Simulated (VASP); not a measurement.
# GdGa2 (P6/mmm) in VASP: further runs, part 2 of 2

VASP 6.6.1. Earlier steps stand in the parts before.

## 4. Single point, LDA, collinear spin, typed start

INCAR

```
SYSTEM = GdGa2
  ALGO = Normal
  EDIFF = 1E-6
  ENCUT = 520
  GGA = CA
  ISIF = 2
  ISMEAR = -1
  ISPIN = 2
  LASPH = .True.
  LCHARG = .False.
  LMAXMIX = 6
  LORBIT = 11
  LREAL = .False.
  LWAVE = .False.
  MAGMOM = 7 0 0
  NBANDS = 33
  NELM = 150
  PREC = Accurate
  SIGMA = 0.1
```

KPOINTS

```
k-points
0
Gamma
  4 4 4
  0 0 0
```

POSCAR

```
GdGa2
1.0
    4.2230000000      0.0000000000      0.0000000000
   -2.1115000000      3.6572252800      0.0000000000
    0.0000000000      0.0000000000      4.1370000000
Gd Ga
1 2
Direct
    0.0000000000      0.0000000000      0.0000000000
    0.3333333338      0.6666666676      0.5000000000
    0.6666666662      0.3333333324      0.5000000000
```

Launch:

```console
cat potpaw_PBE.64/Gd/POTCAR potpaw_PBE.64/Ga_d/POTCAR > POTCAR
mpirun -np 1 vasp_std > vasp.out
```

Wall time 2.5 min (1 thread of Intel Xeon Platinum 8488C (Sapphire Rapids), shared host); peak memory 0.2 GiB.

The run converged. Its results:

```
Free energy                                           : -21.0020 eV
Pressure                                              : -4.7 GPa
Band gap on the k mesh                                : none (metal or under the smearing width)
Net moment                                            : 7.16 μB per cell
Site moments                                          : Gd +6.81; Ga -0.00 μB
Valence electrons inside the program's atomic spheres : Gd 15.16; Ga 11.76
```

Stress tensor (GPa, compression positive):
```
-4.99  0.00  0.00
 0.00 -4.99  0.00
 0.00  0.00 -4.25
```

Levels at points of the mesh, in eV from the Fermi level:
Spin up:
| k point | band 23 | band 24 | band 25 | band 26 | band 27 | band 28 |
| --- | --- | --- | --- | --- | --- | --- |
| (0.00, 0.00, 0.00) | -0.91 | -0.91 | -0.33 | 0.19 | 1.13 | 3.00 |
| (0.50, 0.00, 0.00) | -4.16 | -1.05 | -0.95 | -0.65 | 2.58 | 3.49 |
| (0.00, 0.00, 0.50) | -4.17 | 0.67 | 0.67 | 0.93 | 0.93 | 1.57 |
| (0.50, 0.00, 0.50) | -4.06 | -2.19 | -1.76 | -1.12 | 2.27 | 3.89 |
Spin down:
| k point | band 16 | band 17 | band 18 | band 19 | band 20 | band 21 |
| --- | --- | --- | --- | --- | --- | --- |
| (0.00, 0.00, 0.00) | -0.67 | -0.67 | -0.16 | 0.10 | 0.17 | 0.54 |
| (0.50, 0.00, 0.00) | -6.33 | -1.18 | -0.56 | -0.32 | 0.47 | 0.55 |
| (0.00, 0.00, 0.50) | -4.06 | 0.00 | 0.00 | 0.46 | 0.55 | 0.67 |
| (0.50, 0.00, 0.50) | -5.09 | -1.99 | -1.43 | -0.86 | 0.50 | 0.60 |

Caveat: the k mesh is coarse (spacing up to 0.43 Å⁻¹), so the values aren't converged; the PAW data sets were made with another functional, which shifts forces and pressure a little; spin-orbit coupling is left out, which moves the levels of the heavy elements; without U or exact exchange the f levels are misplaced, which can shift volumes.

## 5. Single point, LDA, collinear spin, typed start

INCAR

```
SYSTEM = GdGa2
ALGO = Normal
EDIFF = 1E-7
ENCUT = 520
GGA = CA
ISIF = 2
ISMEAR = -1
ISPIN = 2
LASPH = .True.
LCHARG = .False.
LMAXMIX = 6
LORBIT = 11
LREAL = .False.
LWAVE = .False.
MAGMOM = 7 0 0
NBANDS = 33
NELM = 150
PREC = Accurate
SIGMA = 0.1
```

KPOINTS

```
k-points
0
Gamma
  5 5 4
  0 0 0
```

POSCAR is that of step 4.

Potentials or basis: VASP PAW PBE potentials, release 64 (Gd, Ga_d).

Launch:

```console
cat potpaw_PBE.64/Gd/POTCAR potpaw_PBE.64/Ga_d/POTCAR > POTCAR
mpirun -np 1 vasp_std > vasp.out
```

OUTCAR:

```text
SYSTEM = GdGa2
   EDIFF = 1E-7
   ENCUT = 520
   GGA = CA
   ISIF = 2
   ISMEAR = -1
   ISPIN = 2
   LASPH = .True.
   LORBIT = 11
   LREAL = .False.
   NELM = 150
   PREC = Accurate

 ion  position               nearest neighbor table
   1  0.000  0.000  0.000-   3 3.20   3 3.20   2 3.20   3 3.20   2 3.20   3 3.20   2 3.20   2 3.20
                             3 3.20   3 3.20   2 3.20   2 3.20
   2  0.333  0.667  0.500-   3 2.44   3 2.44   3 2.44   1 3.20   1 3.20   1 3.20   1 3.20   1 3.20
                             1 3.20
   3  0.667  0.333  0.500-   2 2.44   2 2.44   2 2.44   1 3.20   1 3.20   1 3.20   1 3.20   1 3.20
                             1 3.20
[... 1299 lines left out ...]
     4.223000000  0.000000000  0.000000000     0.236798484  0.136715669  0.000000000
    -2.111500000  3.657225280  0.000000000     0.000000000  0.273431338  0.000000000
     0.000000000  0.000000000  4.137000000     0.000000000  0.000000000  0.241721054

 POSITION                                       TOTAL-FORCE (eV/Angst)
 -----------------------------------------------------------------------------------
      0.00000      0.00000      0.00000         0.000000      0.000000      0.000000
      0.00000      2.43815      2.06850        -0.000000      0.000000      0.000000
      2.11150      1.21908      2.06850         0.000000     -0.000000     -0.000000
 -----------------------------------------------------------------------------------
    total drift:                                0.000000     -0.000000      0.000000

  FREE ENERGIE OF THE ION-ELECTRON SYSTEM (eV)
  ---------------------------------------------------
  free  energy   TOTEN  =       -21.0819769576 eV

  energy  without entropy=      -21.0218408901  energy(sigma->0) =      -21.05190892

 total charge

# of ion       s       p       d       f       tot
--------------------------------------------------
    1        2.017   5.569   0.530   7.038  15.155
    2        0.905   0.909   9.951   0.000  11.765
    3        0.905   0.909   9.951   0.000  11.765
--------------------------------------------------
tot          3.828   7.387  20.431   7.038  38.685

 magnetization (x)

# of ion       s       p       d       f       tot
--------------------------------------------------
    1       -0.003  -0.060   0.096   6.753   6.786
    2       -0.009  -0.006   0.003   0.000  -0.013
    3       -0.009  -0.006   0.003   0.000  -0.013
--------------------------------------------------
tot         -0.021  -0.073   0.101   6.753   6.760
```

stdout:

```text
POSCAR found type information on POSCAR GdGa
 POSCAR found :  2 types and       3 ions
 scaLAPACK will be used
 -----------------------------------------------------------------------------
|                                                                             |
|                                                                             |
|     You enforced a specific xc type in the INCAR file but a different       |
|     I HOPE YOU KNOW WHAT YOU ARE DOING!                                     |
|                                                                             |
 -----------------------------------------------------------------------------

 LDA part: xc-table for (Slater(with rela. corr.)+CA(PZ))
 , standard interpolation
 POSCAR, INCAR and KPOINTS ok, starting setup
 FFT: planning ... GRIDC
 FFT: planning ... GRID_SOFT
 FFT: planning ... GRID
 WAVECAR not read
 entering main loop
```

Wall time 2.8 min (1 thread of Intel Xeon Platinum 8488C (Sapphire Rapids), shared host); peak memory 0.2 GiB.

What came out:

- Free energy: -21.0820 eV
- Pressure: -4.8 GPa
- Band gap on the k mesh: none (metal or under the smearing width)
- Net moment: 7.05 μB per cell
- Site moments: Gd +6.79; Ga -0.01 μB
- Valence electrons inside the program's atomic spheres: Gd 15.15; Ga 11.77

Caveat: the k mesh is coarse (spacing up to 0.38 Å⁻¹), so the values aren't converged; the PAW data sets were made with another functional, which shifts forces and pressure a little; spin-orbit coupling is left out, which moves the levels of the heavy elements; without U or exact exchange the f levels are misplaced, which can shift volumes.

## 6. Summary

| k mesh | gap on the mesh (eV) | pressure (GPa) | moment (μB) |
| --- | --- | --- | --- |
| 3 × 3 × 2 | none | -5.5 | 7.10 |
| 3 × 3 × 3 | none | -5.2 | 7.21 |
| 4 × 4 × 4 | none | -4.7 | 7.16 |
| 5 × 5 × 4 | none | -4.8 | 7.05 |

Alike in all rows: task single point; level LDA; potentials or basis VASP PAW PBE potentials, release 64 (Gd, Ga_d); spin collinear, typed start; cell as given; cutoff (eV) 520; smearing fermi-dirac 0.1 eV; the mesh is coarse, so values aren't converged.

Caveats: all runs use coarse meshes; the PAW data sets were made with another functional, which shifts forces and pressure a little; spin-orbit coupling is left out, which moves the levels of the heavy elements; without U or exact exchange the f levels are misplaced, which can shift volumes.

Total energies depend on the potentials used, so only differences within one code and one set of settings carry meaning.
